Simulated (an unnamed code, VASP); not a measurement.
# Cross-check of Al36Ga12N49 (start site: N_i (6-fold void)) between VASP and the unnamed code, part 2 of 2

One calculation is typed for both programs; each brings its own data sets. How far apart do they land? The structure shown is the start of the unnamed-code relaxation below; VASP solves that cell, so the two are compared at the walk's first step.

VASP 6.6.1 and the unnamed code.

So far. Step 3 (VASP: single point, PBEsol, start cell, pair 1): The run ends at a pressure of 9.15 GPa, with forces up to 5.6 eV/Å.

## Step 5: unnamed code: relaxation, PBEsol

Level of this step: the unnamed code beside VASP: Kohn-Sham DFT, plane waves, PBEsol (unnamed code).

The two programs are compared at the cell with which this relaxation starts, whose forces are those of its first step.

The structure compared here is the start of the unnamed-code relaxation; VASP solves that cell, so the two are compared at the walk's first step.

Input file input.yaml:

```yaml
crystal:
  lattice:
    - [5.04346018, 0.0, 0.00012639]
    - [0.0, 3.13005226, 0.0]
    - [-0.00322408, 0.0, 5.41800952]
  atoms:
    - { symbol: Al, position: [0.50022857, 0.5, 0.16733093] }
    - { symbol: Al, position: [0.00091951, 0.5, 0.83480524] }
    - { symbol: Al, position: [0.00108727, 0.0, 0.33169215] }
    - { symbol: Ga, position: [0.49941951, 0.0, 0.66620202] }
    - { symbol: "N", position: [0.11117457, 0.0, 0.66632662] }
    - { symbol: "N", position: [0.12245535, 0.5, 0.16715505] }
    - { symbol: "N", position: [0.6251239, 0.5, 0.84019356] }
    - { symbol: "N", position: [0.62319033, 0.0, 0.32629544] }
  supercell: [2, 3, 2]
  defects:
    - { interstitial: { symbol: "N", position: [0.408744, 0.288057, 0.022429] } }
total_charge: 1
basis:
  ecutwfc: 420
  xc_grid: 2
hamiltonian:
  xc: pbesol
kpoints:
  mp_grid: { grid: [1, 1, 1], shift: [0.25, 0.25, 0.25] }
scf:
  occupations: { method: fixed }
  max_iter: 100
output:
  forces: true
  charged_corrections: { epsilon: [4.99, 4.79, 4.8], static_epsilon: [9.98, 8.63, 8.67] }
relax:
  f_tol: 0.02
  max_steps: 80
  random_displacement: { amplitude: 0.05, seed: 6012 }
checkpoint:
  write: "../qp1.relax.run"
  compress: false
  write_wavefunctions: true
  write_every: 100000
```

The run is started by

```bash
$ dft run input.yaml --threads 4 --pin off --max-ram 14131MiB --backend cpu --events-out ev --progress --plain --runs-dir out
```

Numbers of over 12 decimals in the logs are rounded to 6 here.

What it wrote:

```text
[...]
Crystal: 97 atoms, lattice volume = 1026.364 Å³
Basis set: ecut = 420 eV, 20007 PW (Γ), exchange–correlation on 144×128×150 points (8 copies of the dense FFT grid, shifted against one another)
Bands: 351, of which v1, the nominal top of the filled ones, is band 254 counted from 1 (253 counted from 0)
Symmetry: 1 space group operations
k-points: 1
[...]
SCF iter   1: F=—  HF=-82465.175987 eV  |F-HF|=—  |Δ(HF+E_count)|=         —  Δρ=1.62e-2  dr2=3.90e0  ethr=1.77e-3  ⟨swp⟩=5.0  Hψ=1167  notcnv=0  defer=95
[...]
- { symbol: Al, position: [0.503404, 0.667526, 0.164176] }
    - { symbol: Ga, position: [0.747689, 0.666918, 0.332243] }
[...]
- { symbol: Al, position: [0.749943, 0.832379, 0.582138] }
    - { symbol: Al, position: [0.502411, 0.832268, 0.915137] }
    - { symbol: Al, position: [0.501264, 0.665836, 0.663515] }
    - { symbol: Ga, position: [0.749531, 0.666336, 0.831146] }
[...]
- { symbol: N, position: [0.561458, 0.832175, 0.581293] }
    - { symbol: N, position: [0.813610, 0.832325, 0.918485] }
    - { symbol: N, position: [0.811154, 0.665786, 0.661674] }
    - { symbol: N, position: [0.350622, 0.293094, 0.131986] }
```

It took 3.2 min on 4 threads of Intel Xeon Platinum 8488C (Sapphire Rapids), shared host; peak memory 2.3 GiB.

## Step 6: VASP: single point, PBEsol, start cell, pair 2

The same cell, functional and mesh now go to VASP, with its own data sets.

Input file INCAR:

```
SYSTEM = Al36Ga12N49
PREC = Accurate
ENCUT = 520
EDIFF = 1E-06
NELM = 120
ISMEAR = 0
SIGMA = 0.01
LREAL = Auto
ALGO = Normal
GGA = PS
NELECT = 508
NBANDS = 328
LORBIT = 11
LWAVE = .FALSE.
LCHARG = .FALSE.
ISIF = 2
ISYM = 0
LASPH = .TRUE.
GGA_COMPAT = .FALSE.
NCORE = 2
```

Input file POSCAR:

```
Al36Ga12N49
1.0
   10.0869203595      0.0000000000      0.0002527838
    0.0000000000      9.3901567821      0.0000000000
   -0.0064481587      0.0000000000     10.8360190400
Al Ga N
36 12 49
Direct
    0.2465175842      0.1703171776      0.0839369773
    0.9974092310      0.1625127285      0.4168816646
[... 2 atom lines left out ...]
    0.0036469114      0.1673525838      0.9139206051
[... 1 atom line left out ...]
    0.2461977800      0.4967362216      0.0836516401
[... 1 atom line left out ...]
    0.9979224317      0.3375090612      0.1643467512
[... 1 atom line left out ...]
    0.0017313145      0.4982627137      0.9216013303
[... 1 atom line left out ...]
    0.2536595100      0.8319147573      0.0806858936
[... 5 atom lines left out ...]
    0.7479797673      0.1618761044      0.0833328106
    0.4967339219      0.1701032301      0.4180279138
    0.4969643703      0.0033439271      0.1671833880
[... 1 atom line left out ...]
    0.5006637834      0.1697688374      0.9211482006
[... 1 atom line left out ...]
    0.7455370017      0.4985222407      0.0848864825
[... 1 atom line left out ...]
    0.5032694338      0.3298878892      0.1634106377
[... 1 atom line left out ...]
    0.4985942295      0.5019723429      0.9134831645
    0.5022172591      0.3334951772      0.6615059480
[... 2 atom lines left out ...]
    0.5012638550      0.6616611569      0.1672701277
[... 1 atom line left out ...]
    0.4958713141      0.8329866243      0.9156805295
[... 1 atom line left out ...]
    0.2483052802      0.9949633429      0.3338295382
    0.2450633068      0.9981763883      0.8328050199
    0.2448161915      0.3341417053      0.3328743795
    0.2498144255      0.3386551549      0.8329843107
[... 1 atom line left out ...]
    0.2463724213      0.6703316192      0.8343455920
[... 3 atom lines left out ...]
    0.7518818772      0.3329096705      0.8372335729
[... 3 atom lines left out ...]
    0.0609788262      0.1670389575      0.0881745023
    0.3084124416      0.1670936957      0.4175976456
    0.3136843159      0.9958403250      0.1652739534
[... 2 atom lines left out ...]
    0.3104464500      0.1650302584      0.9161711038
[... 2 atom lines left out ...]
    0.0572939376      0.5032083180      0.0831842869
[... 1 atom line left out ...]
    0.3123737857      0.3359481714      0.1671017770
    0.0538997969      0.3362855459      0.8366665231
[... 1 atom line left out ...]
    0.3165571171      0.4989043430      0.9175377916
    0.3164933234      0.3336750464      0.6625065874
[... 3 atom lines left out ...]
    0.3109124814      0.6664235907      0.1677127365
[... 2 atom lines left out ...]
    0.3119724700      0.8303708001      0.9163018357
[... 1 atom line left out ...]
    0.5513987694      0.9979767111      0.3348976780
    0.5601418272      0.1616681207      0.0823492836
[... 2 atom lines left out ...]
    0.5539035955      0.9954680203      0.8313155365
[... 1 atom line left out ...]
    0.8171590629      0.1650574145      0.9190823123
[... 1 atom line left out ...]
    0.5564561772      0.3282980329      0.3318998724
    0.5596707627      0.4949519063      0.0833432943
[... 1 atom line left out ...]
    0.8081384975      0.3299321909      0.1646460484
    0.5526102222      0.3291688384      0.8339282421
[... 1 atom line left out ...]
    0.8095309336      0.4962878798      0.9218222418
[... 2 atom lines left out ...]
    0.5622640210      0.8344022557      0.0879942039
[... 2 atom lines left out ...]
    0.5579929479      0.6713185036      0.8333272501
[... 3 atom lines left out ...]
    0.4130405517      0.2900953694      0.0239060663
```

Input file KPOINTS:

```
Points of the shifted mesh
1
Reciprocal
 0.2500000000  0.2500000000  0.2500000000 1
```

PAW data sets: Al, Ga_d and N (PBE family, release 64).

The run is started by

```bash
$ mpirun -np 8 vasp_std
```

What it wrote:

```text
[banner, memory and clock lines left out]
running    8 mpi-ranks, on    1 nodes
[...]
[... a notice as in an earlier step ...]

 LDA part: xc-table for (Slater+PW92), standard interpolation
 POSCAR, INCAR and KPOINTS ok, starting setup
[...]
entering main loop
       N       E                     dE             d eps       ncg     rms          rms(c)
DAV:   1     0.722079439278E+04    0.72208E+04   -0.18398E+05   656   0.196E+03
DAV:   2     0.130697889699E+04   -0.59138E+04   -0.55137E+04   672   0.572E+02
DAV:   3    -0.597107507901E+03   -0.19041E+04   -0.17570E+04   936   0.243E+02
DAV:   4    -0.813307593532E+03   -0.21620E+03   -0.21256E+03   888   0.889E+01
DAV:   5    -0.826467423581E+03   -0.13160E+02   -0.13077E+02  1008   0.256E+01BRMIX: very serious problems
 the old and the new charge density differ
 old charge density:   509.00000 new  508.00000
    0.553E+01
DAV:   6    -0.724693484382E+03    0.10177E+03   -0.36031E+02  1200   0.609E+01    0.198E+01
DAV:   7    -0.726443089109E+03   -0.17496E+01   -0.55792E+01   776   0.163E+01    0.145E+01
DAV:   8    -0.725477109536E+03    0.96598E+00   -0.82265E+00   872   0.144E+01    0.993E+00
DAV:   9    -0.725142459865E+03    0.33465E+00   -0.39390E+00   848   0.750E+00    0.392E+00
[...]
DAV:  21    -0.725025607886E+03   -0.40808E-05   -0.29792E-05   904   0.219E-02    0.276E-02
DAV:  22    -0.725025606875E+03    0.10111E-05   -0.14044E-05   736   0.189E-02    0.249E-02
DAV:  23    -0.725025607077E+03   -0.20199E-06   -0.33999E-06   472   0.995E-03
   1 F= -.72502561E+03 E0= -.72502558E+03  d E =-.569199E-04
```

From OUTCAR (step 6):

```text
  FREE ENERGIE OF THE ION-ELECTRON SYSTEM (eV)
  ---------------------------------------------------
  free  energy   TOTEN  =      -725.0256070770 eV

  energy  without entropy=     -725.0255501571  energy(sigma->0) =     -725.02557862
```

The run ends at a pressure of 0.83 GPa, with forces up to 4.7 eV/Å.

## Step 7: Side by side

Forces on 9 of the 97 atoms, those with the largest forces and the largest differences (eV/Å; atoms numbered as in POSCAR):

| atom | unnamed code x, y, z | VASP x, y, z |
| --- | --- | --- |
| Al23 | 1.470, -2.694, -3.475 | 1.483, -2.709, -3.494 |
| Al27 | 1.886, 1.239, 3.002 | 1.882, 1.229, 3.017 |
| Al34 | -1.403, -0.875, 0.875 | -1.404, -0.882, 0.882 |
| Ga39 | -0.094, 0.052, 1.936 | -0.092, 0.048, 1.931 |
| N60 | -1.156, 0.594, -0.414 | -1.183, 0.600, -0.375 |
| N63 | -1.529, 0.994, 0.777 | -1.547, 0.981, 0.770 |
| N67 | 0.179, 0.783, -0.446 | 0.170, 0.777, -0.474 |
| N74 | 1.944, -0.613, 0.751 | 1.959, -0.624, 0.757 |
| N97 | -3.372, 0.340, 0.331 | -3.378, 0.339, 0.300 |

The forces differ by 8.8 meV/Å r.m.s., which is 1.1 % of the r.m.s. force of 0.814 eV/Å (both taken over all components). VASP's last cycles still show a density residual of 2e-03, so its state may not be settled. The cell carries a charge of +1 e against a uniform background, so its pressure also hangs on how the neutralising background is counted, and in a defect's cell a gap may be the spacing between its levels.

## Step 8: unnamed code: relaxation, PBEsol

The two programs are compared at the cell with which this relaxation starts, whose forces are those of its first step.

The structure compared here is the start of the unnamed-code relaxation; VASP solves that cell, so the two are compared at the walk's first step.

Changes to input.yaml since step 5:

```diff
@@ -17,3 +17,3 @@
     - { interstitial: { symbol: "N", position: [0.408744, 0.288057, 0.022429] } }
-total_charge: 1
+total_charge: -1
 basis:
@@ -34,5 +34,5 @@
   max_steps: 80
-  random_displacement: { amplitude: 0.05, seed: 6012 }
+  random_displacement: { amplitude: 0.05, seed: 6009 }
 checkpoint:
-  write: "../qp1.relax.run"
+  write: "../qm1.relax.run"
   compress: false
```

The run is started by

```bash
$ dft run input.yaml --threads 4 --pin off --max-ram 14131MiB --backend cpu --events-out ev --progress --plain --runs-dir out
```

What it wrote:

```text
[...]
Crystal: 97 atoms, lattice volume = 1026.364 Å³
Basis set: ecut = 420 eV, 20007 PW (Γ), exchange–correlation on 144×128×150 points (8 copies of the dense FFT grid, shifted against one another)
Bands: 352, of which v1, the nominal top of the filled ones, is band 255 counted from 1 (254 counted from 0)
Symmetry: 1 space group operations
k-points: 1
[...]
SCF iter   1: F=—  HF=-82446.177777 eV  |F-HF|=—  |Δ(HF+E_count)|=         —  Δρ=2.05e-2  dr2=4.94e0  ethr=1.77e-3  ⟨swp⟩=5.0  Hψ=1171  notcnv=0  defer=95
[...]
- { symbol: Al, position: [0.500280, 0.667967, 0.165006] }
    - { symbol: Ga, position: [0.749406, 0.667947, 0.332947] }
[...]
- { symbol: Al, position: [0.749541, 0.833557, 0.584013] }
    - { symbol: Al, position: [0.501116, 0.839425, 0.917428] }
    - { symbol: Al, position: [0.500143, 0.667949, 0.667182] }
    - { symbol: Ga, position: [0.746492, 0.667932, 0.834491] }
[...]
- { symbol: N, position: [0.561634, 0.833123, 0.583662] }
    - { symbol: N, position: [0.810963, 0.832374, 0.922150] }
    - { symbol: N, position: [0.811654, 0.667942, 0.664891] }
    - { symbol: N, position: [0.359295, 0.167774, -0.030038] }
```

Wall time 2.5 min (4 threads of Intel Xeon Platinum 8488C (Sapphire Rapids), shared host); peak memory 2.3 GiB.

## Step 9: VASP: single point, PBEsol, start cell, pair 3

The same cell, functional and mesh now go to VASP, with its own data sets.

Changes to INCAR since step 6:

```diff
@@ -10,3 +10,3 @@
 GGA = PS
-NELECT = 508
+NELECT = 510
 NBANDS = 328
@@ -19,2 +19,3 @@
 GGA_COMPAT = .FALSE.
+EFERMI = MIDGAP
 NCORE = 2
```

Input file POSCAR:

```
Al36Ga12N49
1.0
   10.0869203595      0.0000000000      0.0002527838
    0.0000000000      9.3901567821      0.0000000000
   -0.0064481587      0.0000000000     10.8360190400
Al Ga N
36 12 49
Direct
    0.2512118738      0.1631461578      0.0803584319
    0.0006223889      0.1715750905      0.4156205176
[... 2 atom lines left out ...]
    0.0044055418      0.1652668891      0.9148890243
[... 1 atom line left out ...]
    0.2471320390      0.5002710933      0.0873420880
[... 1 atom line left out ...]
    0.0011083734      0.3374836090      0.1630037483
[... 1 atom line left out ...]
    0.9979677544      0.4954977971      0.9182311767
[... 1 atom line left out ...]
    0.2486075704      0.8384009109      0.0838632853
[... 5 atom lines left out ...]
    0.7523669338      0.1689747080      0.0800758849
    0.5033356444      0.1661647442      0.4211371121
    0.5035590272      0.0026019800      0.1629617576
[... 1 atom line left out ...]
    0.5018969348      0.1690555373      0.9135026519
[... 1 atom line left out ...]
    0.7474789223      0.4955197350      0.0841107833
[... 1 atom line left out ...]
    0.4958014607      0.3330716486      0.1645195217
[... 1 atom line left out ...]
    0.5022650552      0.5046872070      0.9188067129
    0.5025048421      0.3284475511      0.6656664176
[... 2 atom lines left out ...]
    0.4984419514      0.6620688178      0.1645846132
[... 1 atom line left out ...]
    0.5015080143      0.8287561305      0.9195493465
[... 1 atom line left out ...]
    0.2509237666      0.0030782234      0.3366930749
    0.2475898281      0.9978572243      0.8293650445
    0.2484650863      0.3285960045      0.3313407054
    0.2546568764      0.3330051960      0.8330488894
[... 1 atom line left out ...]
    0.2521895177      0.6712536485      0.8335062182
[... 3 atom lines left out ...]
    0.7526576453      0.3346567127      0.8366304735
[... 3 atom lines left out ...]
    0.0566357036      0.1682220049      0.0824780466
    0.3169132628      0.1662121343      0.4179244123
    0.3083973854      0.0030374360      0.1608002935
[... 2 atom lines left out ...]
    0.3102597756      0.1656461160      0.9240850846
[... 2 atom lines left out ...]
    0.0564651533      0.4989157379      0.0844434403
[... 1 atom line left out ...]
    0.3120676935      0.3307837209      0.1671749660
    0.0518239929      0.3325522749      0.8302353352
[... 1 atom line left out ...]
    0.3107435669      0.5040810404      0.9225287822
    0.3126451698      0.3294182485      0.6601774085
[... 3 atom lines left out ...]
    0.3098852918      0.6698043649      0.1597756205
[... 2 atom lines left out ...]
    0.3140923185      0.8330887526      0.9244812662
[... 1 atom line left out ...]
    0.5517797337      0.9999313111      0.3302073857
    0.5604312142      0.1614135989      0.0834384222
[... 2 atom lines left out ...]
    0.5574315629      0.0006110654      0.8374143730
[... 1 atom line left out ...]
    0.8133294079      0.1631717165      0.9166901024
[... 1 atom line left out ...]
    0.5519036729      0.3335183930      0.3300779073
    0.5616529969      0.5049353392      0.0818915157
[... 1 atom line left out ...]
    0.8124446214      0.3370274931      0.1599205041
    0.5588062802      0.3372406951      0.8322444534
[... 1 atom line left out ...]
    0.8128827345      0.5052224484      0.9209458270
[... 2 atom lines left out ...]
    0.5576325576      0.8307067902      0.0857916580
[... 2 atom lines left out ...]
    0.5565642749      0.6668915275      0.8376834035
[... 3 atom lines left out ...]
    0.4112446106      0.2843244327      0.0201042508
```

KPOINTS is that of step 6.

The run is started by

```bash
$ mpirun -np 8 vasp_std
```

What it wrote:

```text
[... set-up lines as in an earlier step ...]
 entering main loop
       N       E                     dE             d eps       ncg     rms          rms(c)
DAV:   1     0.730869025855E+04    0.73087E+04   -0.18477E+05   656   0.197E+03
DAV:   2     0.133072904778E+04   -0.59780E+04   -0.55776E+04   672   0.579E+02
DAV:   3    -0.583311398256E+03   -0.19140E+04   -0.17720E+04   936   0.245E+02
DAV:   4    -0.803855999670E+03   -0.22054E+03   -0.21702E+03   912   0.901E+01
DAV:   5    -0.816054379623E+03   -0.12198E+02   -0.12113E+02  1032   0.242E+01BRMIX: very serious problems
 the old and the new charge density differ
 old charge density:   509.00000 new  510.00000
    0.563E+01
DAV:   6    -0.709087864888E+03    0.10697E+03   -0.38480E+02  1184   0.618E+01    0.200E+01
DAV:   7    -0.710360009577E+03   -0.12721E+01   -0.46770E+01   800   0.165E+01    0.142E+01
DAV:   8    -0.710020329681E+03    0.33968E+00   -0.10012E+01   880   0.141E+01    0.952E+00
DAV:   9    -0.709623642799E+03    0.39669E+00   -0.37515E+00   920   0.772E+00    0.358E+00
[...]
DAV:  20    -0.709507047050E+03    0.19572E-05   -0.92815E-05   696   0.284E-02    0.181E-02
DAV:  21    -0.709507047885E+03   -0.83484E-06   -0.27281E-05   656   0.140E-02    0.644E-03
DAV:  22    -0.709507047958E+03   -0.72920E-07   -0.35493E-06   480   0.101E-02
   1 F= -.70950705E+03 E0= -.70950705E+03  d E =-.325947E-07
```

From OUTCAR (step 9):

```text
  FREE ENERGIE OF THE ION-ELECTRON SYSTEM (eV)
  ---------------------------------------------------
  free  energy   TOTEN  =      -709.5070479578 eV

  energy  without entropy=     -709.5070479252  energy(sigma->0) =     -709.50704794
```

The run ends at a pressure of 4.63 GPa, with forces up to 5.8 eV/Å.

## Step 10: Side by side

Forces on 8 of the 97 atoms, those with the largest forces and the largest differences (eV/Å; atoms numbered as in POSCAR):

| atom | unnamed code x, y, z | VASP x, y, z |
| --- | --- | --- |
| Al1 | 0.255, 1.367, 1.387 | 0.247, 1.376, 1.394 |
| Al8 | 1.902, 0.280, -0.528 | 1.915, 0.285, -0.529 |
| Al23 | 0.124, 0.320, 0.471 | 0.140, 0.303, 0.451 |
| Al29 | -1.239, -2.365, 0.674 | -1.245, -2.380, 0.678 |
| N55 | -1.961, -1.507, -3.983 | -1.970, -1.515, -4.020 |
| N60 | -4.075, 1.869, 3.715 | -4.094, 1.870, 3.720 |
| N74 | 3.542, -0.479, 0.896 | 3.557, -0.476, 0.893 |
| N97 | 1.952, -0.066, -3.075 | 1.928, -0.022, -3.044 |

The forces differ by 8.6 meV/Å r.m.s., which is 1.0 % of the r.m.s. force of 0.841 eV/Å (both taken over all components). The cell carries a charge of -1 e against a uniform background, so its pressure also hangs on how the neutralising background is counted, and in a defect's cell a gap may be the spacing between its levels.

## Step 11: Outcome

```
r.m.s. force difference (single point, PBEsol, start cell, pair 1) : 0.83 % of the r.m.s. force
r.m.s. force difference (single point, PBEsol, start cell, pair 2) : 1.1 % of the r.m.s. force
r.m.s. force difference (single point, PBEsol, start cell, pair 3) : 1.0 % of the r.m.s. force
```

The r.m.s. force difference is 1.1 % of the r.m.s. force (single point, PBEsol, start cell, pair 2), within the 3 % picked in this series as the mark of a large difference. 4 further pairs of this series are not shown here. Such differences can come from data sets, numerical settings and the points named under the comparisons, not from the functional's error against experiment.

[Lines on the potential files, build, host, timing and source positions are cut from VASP's logs without a mark.]

[Logs are printed without paths, hosts, clocks, repeated set-up lines and the standing remarks that a program may print on its own settings, such as how far it seeks lower states.]

[Hosts, paths, dates, database ids (printed as entryN), source tags and the programs' standing remarks are cut or masked in the printed files.]

[VASP runs that did not converge can be left out without a line of their own.]
